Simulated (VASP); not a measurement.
# ScHg (P4/mmm) in VASP: further runs

ScHg is run at these levels: PBEsol; tasks: single point.

Program: VASP 6.6.1. These are calculated values, not measurements. Logs are shortened: lines on timing, memory, paths and dates and some standing lists are left out, and cuts for length are marked.

## Step 1: The cell of the first run

The structure is tetragonal, space group P4/mmm (No. 123). The conventional cell has a = 3.480 Å, b = 3.480 Å, c = 3.541 Å, α = 90.00°, β = 90.00°, γ = 90.00°. Within 4.0 Å of Sc (site symmetry 4/mmm) lie 8 Hg at 3.03 Å and 6 Sc at 3.48 to 3.54 Å. Within 4.0 Å of Hg (site symmetry 4/mmm) lie 8 Sc at 3.03 Å and 6 Hg at 3.48 to 3.54 Å.

## Step 2: Single point, PBEsol (strain +0.0175 x Voigt [0, 0, 1, 0, 0, 0])

Contents of INCAR:

```
SYSTEM = ScHg
PREC = Accurate
ENCUT = 520
EDIFF = 1E-6
ISMEAR = 0
SIGMA = 0.15
LREAL = .False.
LASPH = .True.
NELM = 80
ALGO = Fast
ISIF = 2
LWAVE = .False.
LCHARG = .False.
GGA = PS
NBANDS = 18
```

Contents of KPOINTS:

```
Automatic mesh
0
Gamma
  14 14 14
  0 0 0
```

Contents of POSCAR:

```
ScHg
1.0
    3.4800000000      0.0000000000      0.0000000000
    0.0000000000      3.4800000000      0.0000000000
    0.0000000000      0.0000000000      3.5409000000
Sc Hg
1 1
Direct
    0.5000000000      0.5000000000      0.5000000000
    0.0000000000      0.0000000000      0.0000000000
```

Potentials or basis: VASP PAW PBE potentials, release 64 (Sc_sv, Hg).

On the command line:

```sh
$ cat potpaw_PBE.64/Sc_sv/POTCAR potpaw_PBE.64/Hg/POTCAR > POTCAR
$ mpirun -np 1 vasp_std > vasp.out
```

OUTCAR:

```text
SYSTEM = ScHg
   PREC = Accurate
   ENCUT = 520
   EDIFF = 1E-6
   ISMEAR = 0
   LREAL = .False.
   LASPH = .True.
   NELM = 80
   ISIF = 2
   GGA = PS

 ion  position               nearest neighbor table
   1  0.500  0.500  0.500-   2 3.03   2 3.03   2 3.03   2 3.03   2 3.03   2 3.03   2 3.03   2 3.03

   2  0.000  0.000  0.000-   1 3.03   1 3.03   1 3.03   1 3.03   1 3.03   1 3.03   1 3.03   1 3.03

  LATTYP: Found a simple tetragonal cell.
 ALAT       =     3.4800000000
 C/A-ratio  =     1.0175000000

  Lattice vectors:

 A1 = (   3.4800000000,   0.0000000000,   0.0000000000)
 A2 = (   0.0000000000,   3.4800000000,   0.0000000000)
 A3 = (   0.0000000000,   0.0000000000,   3.5409000000)

Analysis of symmetry for initial positions (statically):
=====================================================================
 Subroutine PRICEL returns:
 Original cell was already a primitive cell.

 Routine SETGRP: Setting up the symmetry group for a
 simple tetragonal supercell.

 Subroutine GETGRP returns: Found 16 space group operations
 (whereof 16 operations were pure point group operations)
 out of a pool of 16 trial point group operations.

The static configuration has the point symmetry D_4h.

Analysis of symmetry for dynamics (positions and initial velocities):
=====================================================================
 Subroutine PRICEL returns:
 Original cell was already a primitive cell.

 Routine SETGRP: Setting up the symmetry group for a
 simple tetragonal supercell.

 Subroutine GETGRP returns: Found 16 space group operations
 (whereof 16 operations were pure point group operations)
 out of a pool of 16 trial point group operations.

The dynamic configuration has the point symmetry D_4h.

 Subroutine INISYM returns: Found 16 space group operations
 (whereof 16 operations are pure point group operations),
 and found     1 'primitive' translations

----------------------------------------------------------------------------------------

                                     Primitive cell

  volume of cell :      42.8817

  direct lattice vectors                    reciprocal lattice vectors
     3.480000000  0.000000000  0.000000000     0.287356322  0.000000000  0.000000000
     0.000000000  3.480000000  0.000000000     0.000000000  0.287356322  0.000000000
     0.000000000  0.000000000  3.540900000     0.000000000  0.000000000  0.282414076

  length of vectors
     3.480000000  3.480000000  3.540900000     0.287356322  0.287356322  0.282414076

  position of ions in fractional coordinates (direct lattice)
     0.500000000  0.500000000  0.500000000
[... 81 lines left out ...]
   NSW    =      0    number of steps for IOM
   IBRION =     -1    ionic relax: 0-MD 1-quasi-New 2-CG
   NFREE  =      0    steps in history (QN), initial steepest desc. (CG)
   ISIF   =      2    stress and relaxation
   ISYM   =      2    0-nonsym 1-usesym 2-fastsym
   POTIM  = 0.5000    time-step for ionic-motion
   TEBEG  =    0.0;   TEEND  =   0.0 temperature during run
   PSTRESS=    0.0 pullay stress
   NELECT =      23.0000    total number of electrons
   NUPDOWN=      -1.0000    fix difference up-down
   EMIN   =  10.00;   EMAX   =-10.00  energy-range for DOS
   EFERMI =   0.00;   METHOD = LEGACY
   ISMEAR =     0;   SIGMA  =   0.15  broadening in eV -4-tet -1-fermi 0-gaus
   EFERMI_NEDOS =   21; number of points for ismear=-14 and -15
   IALGO  =     68    algorithm
   IMIX   =      4    mixing-type and parameters
     AMIX     =   0.40;   BMIX     =  1.00
     AMIX_MAG =   1.60;   BMIX_MAG =  1.00
  volume/ion in A,a.u.               =      21.44       144.69
  Fermi-wavevector in a.u.,A,eV,Ry     =   1.330128  2.513577 24.071974  1.769240
  Thomas-Fermi vector in A             =   2.459238
   LORBIT       =      0    0 simple, 1 ext, 2 COOP (PROOUT), +10 PAW based schemes
   GGA     = PS    functional components
   LHFCALC =     F    Hartree Fock is set to
   AEXX    =    0.0000 exact exchange contribution
   IVDW    =     0    specifies the selected vdW correction
   LEPSILON=     F    determine dielectric tensor
   LRPA    =     F    only Hartree local field effects (RPA)
 non-spin polarized calculation
 RMM-DIIS sequential band-by-band and
 Gauss-broadening in eV      SIGMA  =   0.15
  energy-cutoff  :      520.00
  volume of cell :       42.88
 maximum number of plane-waves:      1181
 NGX is ok and might be reduce to    28
   NGX = 13   NGY = 13   NGZ = 13

 number of electron      23.0000002 magnetization

 Free energy of the ion-electron system (eV)
  ---------------------------------------------------
  ext. energy  EPLUGINS =         0.00000000
  ---------------------------------------------------
  free energy    TOTEN  =        -8.25926598 eV

  energy without entropy =       -8.23439289  energy(sigma->0) =       -8.24682944

 E-fermi :   4.3008     XC(G=0): -11.0916

 val. band max:        4.2989655306   @ k =   0.2857   0.2143   0.2143
 cond. band min:       4.3014288733   @ k =   0.2143   0.2143   0.0000
 fundamental gap:      0.0024633427
 Fermi energy:         4.3008039302

 k-point     1 :       0.0000    0.0000    0.0000
  band No.  band energies     occupation
      1     -45.6287      2.00000
      2     -24.2960      2.00000
      3     -24.2819      2.00000
      4     -24.2819      2.00000
      5      -4.2341      2.00000
      6      -3.6341      2.00000
[... 481 lines left out ...]
      5      -3.4310      2.00000
      6      -3.2801      2.00000
[... 10 lines left out ...]
     17       9.6553      0.00000
     18      12.9928      0.00000

 [... further k-points ...]

------------------------ aborting loop because EDIFF is reached ----------------------------------------

  FORCE on cell =-STRESS in cart. coord.  units (eV):
  Direction    XX          YY          ZZ          XY          YZ          ZX
  --------------------------------------------------------------------------------------
  -------------------------------------------------------------------------------------
  Total       -0.5352736     -0.5352736     -0.6779155      0.0000000      0.0000000      0.0000000
  in kB      -19.9992736    -19.9992736    -25.3287628      0.0000000      0.0000000      0.0000000
  external PRESSURE =     -21.7757700 kB  Pullay stress =       0.0000000 kB

 VOLUME and BASIS-vectors are now :
 -----------------------------------------------------------------------------
  energy-cutoff  :      520.00
  volume of cell :       42.88
      direct lattice vectors                 reciprocal lattice vectors
     3.480000000  0.000000000  0.000000000     0.287356322  0.000000000  0.000000000
     0.000000000  3.480000000  0.000000000     0.000000000  0.287356322  0.000000000
     0.000000000  0.000000000  3.540900000     0.000000000  0.000000000  0.282414076

 POSITION                                       TOTAL-FORCE (eV/Angst)
 -----------------------------------------------------------------------------------
      1.74000      1.74000      1.77045         0.000000      0.000000      0.000000
      0.00000      0.00000      0.00000         0.000000      0.000000      0.000000
 -----------------------------------------------------------------------------------
    total drift:                                0.000000      0.000000      0.000000

  FREE ENERGIE OF THE ION-ELECTRON SYSTEM (eV)
  ---------------------------------------------------
  free  energy   TOTEN  =        -8.2592659801 eV

  energy  without entropy=       -8.2343928922  energy(sigma->0) =       -8.24682944
```

stdout:

```text
POSCAR found type information on POSCAR ScHg
 POSCAR found :  2 types and       2 ions
 scaLAPACK will be used
 -----------------------------------------------------------------------------
|                                                                             |
|                                                                             |
|     You enforced a specific xc type in the INCAR file but a different       |
|     I HOPE YOU KNOW WHAT YOU ARE DOING!                                     |
|                                                                             |
 -----------------------------------------------------------------------------

 LDA part: xc-table for (Slater+PW92), standard interpolation
 POSCAR, INCAR and KPOINTS ok, starting setup
 FFT: planning ... GRIDC
 FFT: planning ... GRID_SOFT
 FFT: planning ... GRID
 WAVECAR not read
 entering main loop
```

It took 2.9 min on 1 thread of Oxide Virtual Turin-like, shared host; peak memory 0.31 GiB.

What came out:

```yaml
Free_energy: -8.2593 eV
Pressure: -2.2 GPa
```

Stress tensor (GPa, compression positive):
```
-2.00  0.00  0.00
 0.00 -2.00  0.00
 0.00  0.00 -2.53
```

Caveat: the cell differs from its parent crystal (strain +0.0175 x Voigt [0, 0, 1, 0, 0, 0]); the PAW data sets were made with another functional, which shifts forces and pressure a little; spin-orbit coupling is left out, which moves the levels of the heavy elements.

## Step 3: Single point, PBEsol (strain -0.0200 x Voigt [0, 0, 1, 0, 0, 0])

Contents of INCAR:

```
PREC = Accurate
ENCUT = 520
EDIFF = 1E-6
ISMEAR = 0
SIGMA = 0.15
LREAL = False
LASPH = True
NELM = 100
ALGO = Fast
ISIF = 2
LWAVE = False
LCHARG = True
GGA = PS
LELF = True
LVHAR = True
NBANDS = 18
```

Contents of KPOINTS:

```
regular mesh
0
Gamma
  14 14 14
```

Edit POSCAR of step 2 so:

```diff
@@ -4,3 +4,3 @@
     0.0000000000      3.4800000000      0.0000000000
-    0.0000000000      0.0000000000      3.5409000000
+    0.0000000000      0.0000000000      3.4104000000
 Sc Hg
```

Potentials or basis: VASP PAW PBE potentials, release 64 (Sc_sv, Hg).

On the command line:

```sh
$ cat potpaw_PBE.64/Sc_sv/POTCAR potpaw_PBE.64/Hg/POTCAR > POTCAR
$ mpirun -np 1 vasp_std > vasp.out
```

Run time: 4.7 min. Hardware: 1 thread of Oxide Virtual Turin-like, shared host; peak memory 0.31 GiB.

Results (log left out):

```
Free energy : -8.2640 eV
Pressure    : 1.0 GPa
```

Stress tensor (GPa, compression positive):
```
0.82 0.00 0.00
0.00 0.82 0.00
0.00 0.00 1.48
```

Levels at points of the mesh, in eV from the Fermi level:
| k point | band 10 | band 11 | band 12 | band 13 | band 14 | band 15 |
| --- | --- | --- | --- | --- | --- | --- |
| (0.00, 0.00, 0.00) | -7.19 | 0.30 | 0.35 | 2.51 | 2.56 | 2.56 |
| (0.50, 0.00, 0.00) | -5.15 | -3.97 | -0.06 | 0.74 | 0.93 | 2.34 |
| (0.50, 0.50, 0.00) | -4.21 | -1.08 | -1.08 | 0.51 | 2.16 | 2.16 |
| (0.00, 0.00, 0.50) | -4.95 | -3.91 | 0.00 | 0.74 | 0.74 | 2.28 |
| (0.50, 0.00, 0.50) | -4.05 | -1.02 | -0.95 | 0.65 | 2.07 | 2.13 |
| (0.50, 0.50, 0.50) | -1.85 | -1.85 | -1.83 | -0.82 | 3.05 | 3.13 |

Caveat: the cell differs from its parent crystal (strain -0.0200 x Voigt [0, 0, 1, 0, 0, 0]); the PAW data sets were made with another functional, which shifts forces and pressure a little; spin-orbit coupling is left out, which moves the levels of the heavy elements.

## Step 4: Single point, PBEsol (strain -0.0150 x Voigt [0, 0, 1, 0, 0, 0])

Contents of INCAR:

```
SYSTEM = ScHg
  PREC = Accurate
  ENCUT = 520
  EDIFF = 1E-6
  ISMEAR = 0
  SIGMA = 0.15
  LREAL = .False.
  LASPH = .True.
  NELM = 80
  ALGO = Fast
  ISIF = 2
  LWAVE = .False.
  LCHARG = .True.
  GGA = PS
  LELF = .True.
  LVHAR = .True.
  NBANDS = 18
```

Contents of KPOINTS:

```
Automatic mesh
0
Gamma
  14 14 14
  0 0 0
```

Edit POSCAR of step 3 so:

```diff
@@ -4,3 +4,3 @@
     0.0000000000      3.4800000000      0.0000000000
-    0.0000000000      0.0000000000      3.4104000000
+    0.0000000000      0.0000000000      3.4278000000
 Sc Hg
```

On the command line:

```sh
$ cat potpaw_PBE.64/Sc_sv/POTCAR potpaw_PBE.64/Hg/POTCAR > POTCAR
$ mpirun -np 1 vasp_std > vasp.out
```

It took 2.2 min on 1 thread of Oxide Virtual Turin-like, shared host; peak memory 0.3 GiB.

Results (log left out):

```yaml
Free_energy: -8.2657 eV
Pressure: 0.6 GPa
```

Stress tensor (GPa, compression positive):
```
0.41 0.00 0.00
0.00 0.41 0.00
0.00 0.00 0.90
```

Levels at points of the mesh, in eV from the Fermi level:
```
           k point  band 8  band 9  band 10  band 11  band 12  band 13  band 14  band 15  band 16  band 17
(0.00, 0.00, 0.00)   -7.21   -7.18    -7.18     0.30     0.34     2.50     2.53     2.53     4.88     4.88
(0.50, 0.00, 0.00)   -7.39   -7.10    -5.13    -3.95    -0.05     0.76     0.90     2.32     3.17    10.18
(0.50, 0.50, 0.00)   -7.51   -6.70    -4.18    -1.06    -1.06     0.53     2.14     2.14     2.98     4.32
(0.00, 0.00, 0.50)   -7.43   -7.12    -4.98    -3.90    -0.01     0.76     0.76     2.27     3.33    10.07
(0.50, 0.00, 0.50)   -7.55   -6.67    -4.06    -1.01    -0.97     0.63     2.07     2.11     3.03     4.32
(0.50, 0.50, 0.50)   -6.67   -6.64    -1.84    -1.84    -1.82    -0.84     3.04     3.10     5.50     5.55
```

Caveat: the cell differs from its parent crystal (strain -0.0150 x Voigt [0, 0, 1, 0, 0, 0]); the PAW data sets were made with another functional, which shifts forces and pressure a little; spin-orbit coupling is left out, which moves the levels of the heavy elements.

## Step 5: Summary

```tsv
cell	gap on the mesh (eV)	pressure (GPa)
a = 3.480, b = 3.480, c = 3.541 Å, 2 atoms	none	-2.2
a = 3.480, b = 3.480, c = 3.410 Å, 2 atoms	none	1.0
a = 3.480, b = 3.480, c = 3.428 Å, 2 atoms	none	0.6
```

Alike in all rows: task single point; level PBEsol; potentials or basis VASP PAW PBE potentials, release 64 (Sc_sv, Hg); no spin polarisation; k mesh 14 × 14 × 14; cutoff (eV) 520; smearing gaussian 0.15 eV.

Caveats: the PAW data sets were made with another functional, which shifts forces and pressure a little; spin-orbit coupling is left out, which moves the levels of the heavy elements.

Total energies depend on the potentials used, so only differences within one code and one set of settings carry meaning.
